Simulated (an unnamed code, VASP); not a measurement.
# KSrYWO6 in two plane-wave programs, part 2 of 2

Aim: how closely do two programs agree when they are given the same cell, functional and k mesh? The cell is taken from a series of runs on this material, whose earlier steps may have relaxed, scaled, displaced or heated it; both programs get it as it stands.

VASP 6.6.1 and the unnamed code.

So far. Step 2 (VASP: single point, HSE06): The run ends at a pressure of -6.75 GPa, with forces up to 0.44 eV/Å.

### Step 3. The unnamed code: single point, HSE06

Level of this step: the unnamed code beside VASP: Kohn-Sham DFT, plane waves, HSE06 (unnamed code).

The unnamed code runs on its PAW soft_1 files.

The same cell, functional and mesh now go to the unnamed code, which takes its cutoff from its data sets.

Contents of input.yaml:

```yaml
crystal:
  lattice:
    - [0.0, 4.19349146, 4.19349146]
    - [4.19349146, 0.0, 4.19349146]
    - [4.19349146, 4.19349146, 0.0]
  atoms:
    - { symbol: K, position: [0.25, 0.25, 0.25] }
    - { symbol: Sr, position: [0.75, 0.75, 0.75] }
    - { symbol: "Y", position: [0.5, 0.5, 0.5] }
    - { symbol: W, position: [0.0, 0.0, 0.0] }
    - { symbol: O, position: [0.7685208508, 0.2314791492, 0.2314791492] }
    - { symbol: O, position: [0.2314791492, 0.7685208508, 0.7685208508] }
    - { symbol: O, position: [0.7685208508, 0.7685208508, 0.2314791492] }
    - { symbol: O, position: [0.2314791492, 0.2314791492, 0.7685208508] }
    - { symbol: O, position: [0.2314791492, 0.7685208508, 0.2314791492] }
    - { symbol: O, position: [0.7685208508, 0.2314791492, 0.7685208508] }
kpoints:
  mp_grid: { grid: [4, 4, 4] }
  band_path:
    path:
      - [0.0, 0.0, 0.0]
      - [-0.5, -0.5, 0.0]
      - [-0.375, -0.375, 0.25]
      - [-0.375, 0.0, 0.375]
      - [0.0, 0.0, 0.5]
      - [-0.5, -0.25, 0.25]
      - [-0.2, -0.2, 0.0]
    npoints: 1
hamiltonian:
  xc: hse06
  pseudopotentials: { kind: paw, paw: { folder: soft_1 } }
scf:
  occupations: { method: fixed }
  n_extra_bands: 7
output:
  eigenvalues: true
  write_density: true
  write_potential: true
  elf: true
  volumetric_format: npy
```

Started as:

```
$ dft run input.yaml --threads 2 --pin off --max-ram 92160MiB --backend cuda --events-out ev --progress --plain --runs-dir out --devices 1 --max-vram 13GiB
```

Numbers of over 12 decimals in the logs are rounded to 6 here.

Log:

```text
scf.n_extra_bands = 7 over 40 filled bands (N_el = 80.0): the run solves 47 bands
GPUs: using 1 of 1 available (devices: 1).
Engine: dft, x86_64-unknown-linux-gnu
Pseudopotentials: kind: paw
Pseudopotential: K, paw, valence charge 9, recommended cutoff 420 eV (normal), soft_1/K.paw
Pseudopotential: Sr, paw, valence charge 10, recommended cutoff 420 eV (normal), soft_1/Sr.paw
Pseudopotential: Y, paw, valence charge 11, recommended cutoff 420 eV (normal), soft_1/Y.paw
Pseudopotential: W, paw, valence charge 14, recommended cutoff 420 eV (normal), soft_1/W.paw
Pseudopotential: O, paw, valence charge 6, recommended cutoff 420 eV (normal), soft_1/O.paw
Functional definition: HSE06
  parameter a = 0.25
  parameter omega = 0.11/bohr
  exchange = pbe_x - a*pbe_x_sr(omega) + a*exact_x_sr(omega)
  correlation = pbe_c
davidson cushion auto → on  (no smearing: the cushion is to keep the highest requested band from converging to the state above it; pin scf.eigensolver.cushion to override)
device memory: the entry about to start is reckoned to put 1.8 GiB on a device that reports 51.7 GiB free (of which the cap on the GPU budget leaves the run 13.0 GiB)
GPU FFT provider: cuFFT
GPU libraries: cuBLAS 13.8.2, cuFFT 12.4.0, cuSOLVER 12.3.4
Crystal: 10 atoms, lattice volume = 147.488 Å³
Basis set: ecut = 420 eV, 2891 PW (Γ)
Bands: 47, of which v1, the nominal top of the filled ones, is band 40 counted from 1 (39 counted from 0)
Symmetry: 24 space group operations
Space group: F-43m (ITA 216), of the structure as read, at distance tolerance 5.3e-5 Å
k-points: 8 of 64 (time reversal used)
Non-local potential: K, projectors of the file, l = 0: 3, l = 1: 2, l = 2: 2
Non-local potential: Sr, projectors of the file, l = 0: 3, l = 1: 2, l = 2: 2
Non-local potential: Y, projectors of the file, l = 0: 3, l = 1: 2, l = 2: 2, l = 3: 1
Non-local potential: W, projectors of the file, l = 0: 3, l = 1: 2, l = 2: 2, l = 3: 1
Non-local potential: O, projectors of the file, l = 0: 2, l = 1: 2, l = 2: 1
PAW form: soft (Blöchl's): semilocal exchange-correlation on the pseudo side does not see the compensation charge
PAW frozen core: K, regenerated for the run's functional, and the local potential with it (the file was generated under x = pbe(κ = 0.804, μ = 0.219515), c = pbe(β = 0.066725))
PAW frozen core: Sr, regenerated for the run's functional, and the local potential with it (the file was generated under x = pbe(κ = 0.804, μ = 0.219515), c = pbe(β = 0.066725))
PAW frozen core: Y, regenerated for the run's functional, and the local potential with it (the file was generated under x = pbe(κ = 0.804, μ = 0.219515), c = pbe(β = 0.066725))
PAW frozen core: W, regenerated for the run's functional, and the local potential with it (the file was generated under x = pbe(κ = 0.804, μ = 0.219515), c = pbe(β = 0.066725))
PAW frozen core: O, regenerated for the run's functional, and the local potential with it (the file was generated under x = pbe(κ = 0.804, μ = 0.219515), c = pbe(β = 0.066725))
PAW one-centre angular grid: K, 110 points (default); XC on 64 Gauss nodes
PAW one-centre angular grid: Sr, 110 points (default); XC on 64 Gauss nodes
PAW one-centre angular grid: Y, 590 points (default); XC on 64 Gauss nodes
PAW one-centre angular grid: W, 590 points (default); XC on 64 Gauss nodes
PAW one-centre angular grid: O, 110 points (default); XC on 96 Gauss nodes
Initial density: superposition of atomic densities (chi_scale 0.1, normalization cell, long waves kept (reshape's long-wave potential 0.02 eV rms))
Initial wavefunctions: pseudopotential atomic-orbital guess
GPU buffer pool allocated for 64000 grid points (all kernels)
GPU transforms: local potential and band sums: pruned to the plane-wave sphere, on 40×40×40
Functional: x = pbe(κ = 0.804, μ = 0.219515), c = pbe(β = 0.066725), warm-up for x = pbe(κ = 0.804, μ = 0.219515) + 0.25 (exact − pbe) at short range (hse, ω = 0.207870 Å⁻¹), c = pbe(β = 0.066725); HSE06 as pw.x's `hse` composes it (authors' and Libxc's form: `xc: wpbeh`)
SCF iter   1: F=—  HF=-22739.966772 eV  |F-HF|=—  |Δ(HF+E_count)|=         —  Δρ=8.09e-2  dr2=2.58e1  ethr=1.00e-1  ⟨swp⟩=7.4  Hψ=1185  notcnv=0
preconditioner: auto → none  [insulator: Δε(μ)=3.172 eV  Ē_g=14.138 eV  n_scr=26 (ndim 8)  ℏωp=24.8 eV  f_vac=0.000]
SCF iter   2: F=—  HF=-22739.110853 eV  |F-HF|=—  |Δ(HF+E_count)|=   8.56e-1  Δρ=9.27e-2  dr2=3.26e1  ethr=3.23e-2  ⟨swp⟩=6.1  Hψ=1165  notcnv=0
iter 3 solved again at ethr=1.54e-3 eV; its pass at ethr=3.23e-2 eV (dr2=1.24e0 eV) is discarded
SCF iter   3: F=—  HF=-22733.694258 eV  |F-HF|=—  |Δ(HF+E_count)|=    5.42e0  Δρ=2.70e-2  dr2=1.23e0  ethr=1.54e-3  ⟨swp⟩=4.5  Hψ=1799  notcnv=0
SCF iter   4: F=—  HF=-22733.548762 eV  |F-HF|=—  |Δ(HF+E_count)|=   1.45e-1  Δρ=1.33e-2  dr2=1.14e-1  ethr=1.54e-3  ⟨swp⟩=3.2  Hψ=902  notcnv=0
SCF iter   5: F=—  HF=-22733.599366 eV  |F-HF|=—  |Δ(HF+E_count)|=   5.06e-2  Δρ=5.81e-3  dr2=5.72e-2  ethr=1.43e-4  ⟨swp⟩=4.0  Hψ=1117  notcnv=0
SCF iter   6: F=—  HF=-22733.592935 eV  |F-HF|=—  |Δ(HF+E_count)|=   6.43e-3  Δρ=1.19e-3  dr2=8.51e-4  ethr=7.15e-5  ⟨swp⟩=3.4  Hψ=902  notcnv=0
SCF iter   7: F=-22733.594155 eV  HF=-22733.594218 eV  |F-HF|=6.30e-5  |Δ(HF+E_count)|=   1.28e-3  Δρ=2.91e-4  dr2=1.39e-4  ethr=1.06e-6  ⟨swp⟩=5.0  Hψ=1265  notcnv=0
SCF 1 stopped early in 7 iterations: F = -22733.594155 eV  dr2 = 1.39e-4
  greatest PAW one-centre occupation: 1.000 electrons in one spin orbital (limit 2), on the W atom at site 3 (counted from 0), in its partial waves of l = 0
device memory: the entry about to start is reckoned to put 2.3 GiB on a device that reports 51.6 GiB free (of which the cap on the GPU budget leaves the run 13.0 GiB)
GPU FFT provider: cuFFT
GPU libraries: cuBLAS 13.8.2, cuFFT 12.4.0, cuSOLVER 12.3.4
Initial density: handed on by an earlier stage of this run
Initial wavefunctions: those handed on with the density
GPU buffer pool allocated for 64000 grid points (all kernels)
GPU transforms: local potential and band sums: pruned to the plane-wave sphere, on 40×40×40
Functional: x = pbe(κ = 0.804, μ = 0.219515) + 0.25 (exact − pbe) at short range (hse, ω = 0.207870 Å⁻¹), c = pbe(β = 0.066725); HSE06 as pw.x's `hse` composes it (authors' and Libxc's form: `xc: wpbeh`)
Exchange kernel: α = 0.2500, screened, ω = 0.2079 Å⁻¹, Wigner–Seitz truncation, v(0) = 1046.5791 eV·Å³, q-mesh 4×4×4, nearest image of the exchange supercell L = 23.72 Å, pair-density grid 24×24×24, without the augmentation charges, whose exchange is taken in its separable form by FFT convolution over the k-point mesh (sized by the pseudopotential files, 36×36×36 at the most), smooth part of the exact exchange by density-matrix convolution in up to 4.73 GiB of GPU memory as planned if the GPU has room (build and FFT work areas not counted)
Frozen-core exchange: fock
SCF iter   1: F=—  HF=-22738.935674 eV  |F-HF|=—  |Δ(HF+E_count)|=         —  Δρ=1.24e-2  dr2=3.93e-1  ethr=1.74e-6  ⟨swp⟩=8.0  Hψ=2075  notcnv=0
preconditioner: auto → none  [insulator: Δε(μ)=4.220 eV  Ē_g=15.732 eV  n_scr=26 (ndim 8)  ℏωp=24.8 eV  f_vac=0.015]
SCF iter   2: F=—  HF=-22738.848437 eV  |F-HF|=—  |Δ(HF+E_count)|=   8.72e-2  Δρ=5.50e-3  dr2=8.04e-2  ethr=1.74e-6  ⟨swp⟩=5.1  Hψ=1546  notcnv=0
SCF iter   3: F=—  HF=-22738.863787 eV  |F-HF|=—  |Δ(HF+E_count)|=   1.53e-2  Δρ=2.61e-3  dr2=1.81e-2  ethr=1.74e-6  ⟨swp⟩=4.9  Hψ=1505  notcnv=0
SCF iter   4: F=—  HF=-22738.859963 eV  |F-HF|=—  |Δ(HF+E_count)|=   3.82e-3  Δρ=6.46e-4  dr2=1.41e-3  ethr=1.74e-6  ⟨swp⟩=4.0  Hψ=1191  notcnv=0
SCF iter   5: F=—  HF=-22738.862216 eV  |F-HF|=—  |Δ(HF+E_count)|=   2.25e-3  Δρ=7.23e-4  dr2=1.14e-3  ethr=1.46e-6  ⟨swp⟩=4.5  Hψ=1175  notcnv=0
SCF iter   6: F=—  HF=-22738.861995 eV  |F-HF|=—  |Δ(HF+E_count)|=   2.20e-4  Δρ=2.96e-4  dr2=2.73e-4  ethr=1.38e-6  ⟨swp⟩=2.5  Hψ=838  notcnv=0
SCF iter   7: F=-22738.861930 eV  HF=-22738.861946 eV  |F-HF|=1.53e-5  |Δ(HF+E_count)|=   4.96e-5  Δρ=8.52e-5  dr2=3.73e-5  ethr=3.04e-7  ⟨swp⟩=3.9  Hψ=927  notcnv=0
SCF 2 stopped early in 7 iterations: F = -22738.861930 eV  dr2 = 3.73e-5
hybrid outer 1: dexx = +4.003e-2 eV, tail = 1.31e-4 eV
GPU FFT provider: cuFFT
GPU libraries: cuBLAS 13.8.2, cuFFT 12.4.0, cuSOLVER 12.3.4
GPU buffer pool allocated for 64000 grid points (all kernels)
GPU transforms: local potential and band sums: pruned to the plane-wave sphere, on 40×40×40
Exchange kernel: α = 0.2500, screened, ω = 0.2079 Å⁻¹, Wigner–Seitz truncation, v(0) = 1046.5791 eV·Å³, q-mesh 4×4×4, nearest image of the exchange supercell L = 23.72 Å, pair-density grid 24×24×24, without the augmentation charges, whose exchange is taken in its separable form by FFT convolution over the k-point mesh (sized by the pseudopotential files, 36×36×36 at the most), smooth part of the exact exchange by density-matrix convolution in up to 4.73 GiB of GPU memory as planned if the GPU has room (build and FFT work areas not counted)
Frozen-core exchange: fock
SCF iter   1: F=—  HF=-22738.861772 eV  |F-HF|=—  |Δ(HF+E_count)|=         —  Δρ=2.54e-4  dr2=1.42e-4  ethr=8.17e-7  ⟨swp⟩=4.4  Hψ=898  notcnv=0
preconditioner: auto → none  [insulator: Δε(μ)=3.843 eV  Ē_g=15.580 eV  n_scr=26 (ndim 8)  ℏωp=24.8 eV  f_vac=0.017]
iter 2 solved again at ethr=1.74e-8 eV; its pass at ethr=1.75e-7 eV (dr2=1.39e-5 eV) is discarded
SCF iter   2: F=—  HF=-22738.861741 eV  |F-HF|=—  |Δ(HF+E_count)|=   3.05e-5  Δρ=7.41e-5  dr2=1.48e-5  ethr=1.74e-8  ⟨swp⟩=3.2  Hψ=1744  notcnv=0
SCF iter   3: F=—  HF=-22738.861738 eV  |F-HF|=—  |Δ(HF+E_count)|=   3.28e-6  Δρ=9.42e-6  dr2=5.51e-7  ethr=1.60e-8  ⟨swp⟩=3.2  Hψ=922  notcnv=0
SCF iter   4: F=-22738.861740 eV  HF=-22738.861740 eV  |F-HF|=2.94e-8  |Δ(HF+E_count)|=   2.36e-6  Δρ=9.09e-6  dr2=6.36e-8  ethr=2.47e-10  ⟨swp⟩=6.5  Hψ=1391  notcnv=0
SCF 3 converged in 4 iterations: F = -22738.861740 eV  dr2 = 6.36e-8
hybrid outer 2: dexx = +2.804e-6 eV, tail = 1.61e-7 eV, Δε = 1.40e-2 eV (about 6.79e-4 eV left of the loop's levels)
device memory: the entry about to start is reckoned to put 1.0 GiB on a device that reports 45.8 GiB free (of which the cap on the GPU budget leaves the run 13.0 GiB)
NSCF: frozen V_eff on 7 k-points
hybrid SCF converged: 2 outer / 11 inner (+7 warm-up), last move |dexx| = 2.80e-6 eV, tail = 1.61e-7 eV
Stability not checked: this state was not tested for a lower state beside it, because the functional holds exact exchange (a hybrid, or Hartree-Fock), whose exchange loop this test does not read (fock_operator; see scf.lower_state_search)
Free energy (F): -22738.861741 eV
Frozen-core exchange: fock
Harris-Foulkes:  -22738.861741 eV  (|F-HF|=2.94e-8)
Internal energy: -22738.861741 eV  (E = F + TS)
E sigma→0 (E₀):  -22738.861741 eV
Fermi energy:    6.750972 eV
--- Per-component energies (eV) ---
  E_band       = -672.115839
  E_kinetic    = 2231.276013
  E_local      = -4934.536043  (includes V_loc(G=0)·N_el)
  E_nonlocal   = 551.132482
  E_hartree    = 1734.991116
  E_xc         = -949.300403
  E_vxc        = -1039.146284  (∫ρ·V_xc dr)
  E_exx        = -231.060767  (= α·E_x^exact, valence–valence)
  E_paw        = -15851.712942  (= ΣΔE_a)
  E_vpaw       = -488.706763  (= ΣTr[D̂ρ^β])
  E_aug_tail   = 0.004684  (compensation charges beyond the density's cutoff)
  E_ewald      = -5285.678838
  E_core_change = -3.977043  (= ΣΔE_core)
  E_smearing   = -0.000000  (= −TS)
  E_closure    = -0.000000  (closes the sum)
  Σ components = -22738.861741   (vs F -22738.861741, Δ=3.64e-12)
--- Band table (eV; the first three rows and the last of 8) ---
  k-point 0: bands = [... 36 lower, 6.1289, 6.7510, 6.7510, 6.7510, 10.6465, 10.6465, 10.6465, 13.1177, ... 3 higher]
  k-point 1: bands = [... 36 lower, 5.8401, 6.5026, 6.5026, 6.6149, 11.0406, 11.1545, 11.1545, 13.8828, ... 3 higher]
  k-point 2: bands = [... 36 lower, 5.9681, 6.2187, 6.2187, 6.4212, 11.4719, 11.6550, 11.6550, 14.3288, ... 3 higher]
  k-point 7: bands = [... 36 lower, 5.6192, 5.6250, 6.2552, 6.3676, 11.4575, 11.4616, 12.1235, 14.7652, ... 3 higher]
```

Elapsed: 47 s, on 1 × NVIDIA H100 80GB HBM3 (shared by up to 6 runs) with 2 threads of AMD EPYC 7R13 (Zen 3), shared host; peak memory 1.4 GiB.

The column dr2 measures how far the density is from self-consistency, as an energy; F and HF (Harris–Foulkes) agree once it is small.

### Step 4. Differences

Known differences besides the potentials themselves: exact exchange at q = 0 is treated differently, which shows on coarse meshes; VASP keeps PBE cores, the unnamed code makes them for the functional; fixed occupations in the unnamed code, narrow Gaussian smearing in VASP; the data sets hold 80 valence electrons in the unnamed code (on its PAW soft_1 files) and 72 in VASP; the cutoff is 420 eV in the unnamed code and 520 eV in VASP; VASP takes a coarser grid for exact exchange (PRECFOCK = Fast). Total energies have different zeros and are not compared.

Both answers:

| quantity | unnamed code | VASP | difference |
| --- | --- | --- | --- |
| gap on the k mesh (eV) | 3.851 | 3.673 | +0.178 |

A gap on the mesh is an upper bound, since the band edges may lie between its points; neither run holds spin-orbit coupling, which can move the band edges of a compound of W.

### Step 5. Summary of results

* difference in gap on the k mesh (single point, HSE06): 0.18 eV

What this shows: The difference in gap on the k mesh is 0.18 eV (single point, HSE06), beyond the 0.08 eV picked in this series as the mark of a large difference. The data sets hold unlike numbers of valence electrons (80 in the unnamed code and 72 in VASP), so part of the differences may come from the potentials. What causes the difference of the single point, HSE06 pair stays open here. How closely two codes agree says nothing of how well the functional describes the real material.

[Lines on the potential files, build, host, timing and source positions are cut from VASP's logs without a mark.]

[Logs are printed without paths, hosts, clocks, repeated set-up lines and the standing remarks that a program may print on its own settings, such as how far it seeks lower states.]

[Hosts, paths, dates, database ids (printed as entryN), source tags and the programs' standing remarks are cut or masked in the printed files.]

[VASP runs that did not converge can be left out without a line of their own.]
